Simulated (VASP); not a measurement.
## AgTe4Au: electronic free energy of the static lattice less the lowest against volume, fitted and tested on a withheld row

System: AgTe4Au, 2 Ag, 8 Te and 2 Au in the cell, space group P2/c. From the study “AgTe4Au: structure and properties in VASP”.

Method: PBEsol; plane waves and PAW (Ag, Te, Au) (VASP 6.6.1). Settings shared by all rows: PAW datasets (Ag, Te, Au), PAW release PBE 64, 3×5×3 k-mesh, ENCUT 400 eV, ISMEAR 0, SIGMA 0.05 eV. Spin-orbit coupling is left out, and with elements this heavy it would split and shift bands near the Fermi level. The k-sampling is coarse for a metal, so the Fermi level, pressures and the shape of the cell carry errors. Modes at Γ alone can't show that the crystal is stable at other wave vectors. No search among competing phases was made, and a listed structure need not be the one stable at ambient conditions. All values are for a static lattice at zero temperature.

Each row is one run; the cell is scaled evenly and the fractional positions agree within 0.0002.

Computed values, one withheld:

| volume (Å³/atom) | electronic free energy of the static lattice less the lowest (meV/atom) |
| --- | --- |
| 24.959 | 25.85 |
| 25.49 | 11.25 |
| 26.021 | 2.87 |
| 26.552 | 0.00 |
| 27.083 | ? |
| 27.614 | 8.33 |
| 28.145 | 18.49 |

Q: Choose a law, fit it, and give the withheld electronic free energy of the static lattice less the lowest (volume = 27.083 Å³/atom).

**Law.** Energy against volume follows the Birch–Murnaghan form, which is a polynomial in the Eulerian strain: third order, a cubic in t = (V/26.552)^(−2/3) − 1. In symbols, E = c0 + c1 t + c2 t² + c3 t³, with electronic free energy of the static lattice less the lowest in meV/atom.

**Fit.** Least squares on 6 rows gives c0 = -0.0023769, c1 = 25.1359, c2 = 13676.2 and c3 = 7265.26.

| volume (Å³/atom) | t | computed | fit | computed − fit |
| --- | --- | --- | --- | --- |
| 24.959 | 0.04211 | 25.85 | 25.849 | 0.001 |
| 25.49 | 0.027586 | 11.25 | 11.251 | -0.001 |
| 26.021 | 0.013559 | 2.87 | 2.871 | -0.001 |
| 26.552 | 0 | 0.00 | -0.002 | 0.002 |
| 27.614 | -0.025806 | 8.33 | 8.332 | -0.002 |
| 28.145 | -0.038098 | 18.49 | 18.489 | 0.001 |

The slope vanishes at t = -9.20e-4, so the minimum lies at V = 26.552 × (1 + t)^(−3/2) = 26.59 Å³/atom. There B = V d²E/dV² = (4/9)(1 + t)² (d²E/dt²) / V = 73 GPa.

Shape and fractional positions are held, so this modulus can lie above that of a cell free to relax.

**Prediction.** At volume = 27.083 Å³/atom, t = -0.013114, so the law predicts 2.004 meV/atom. The computed value is 2.01 meV/atom, within one unit of its last digit of the prediction. The row lies between fitted rows, so this is an interpolation. The miss is of the size of the rounding of the printed values.

Measured cost of this study's runs, whether or not they are used above (VASP, SCF, PBEsol, AgTe4Au, 12 atoms, k-mesh 3×5×3, cutoff 400 eV): 7 runs, 23 to 29 s each, on 8 MPI ranks of Intel Xeon 6975P-C (Granite Rapids), shared host.

[Hosts, paths, dates, database ids (printed as entryN), source tags and the programs' standing remarks are cut or masked in the printed files.]

[A measured line is paired with the nearest computed mode of its activity, which favours agreement.]

[In band tables of VASP the shares of atoms and orbitals are scaled to a sum of 1 inside the atoms' spheres.]
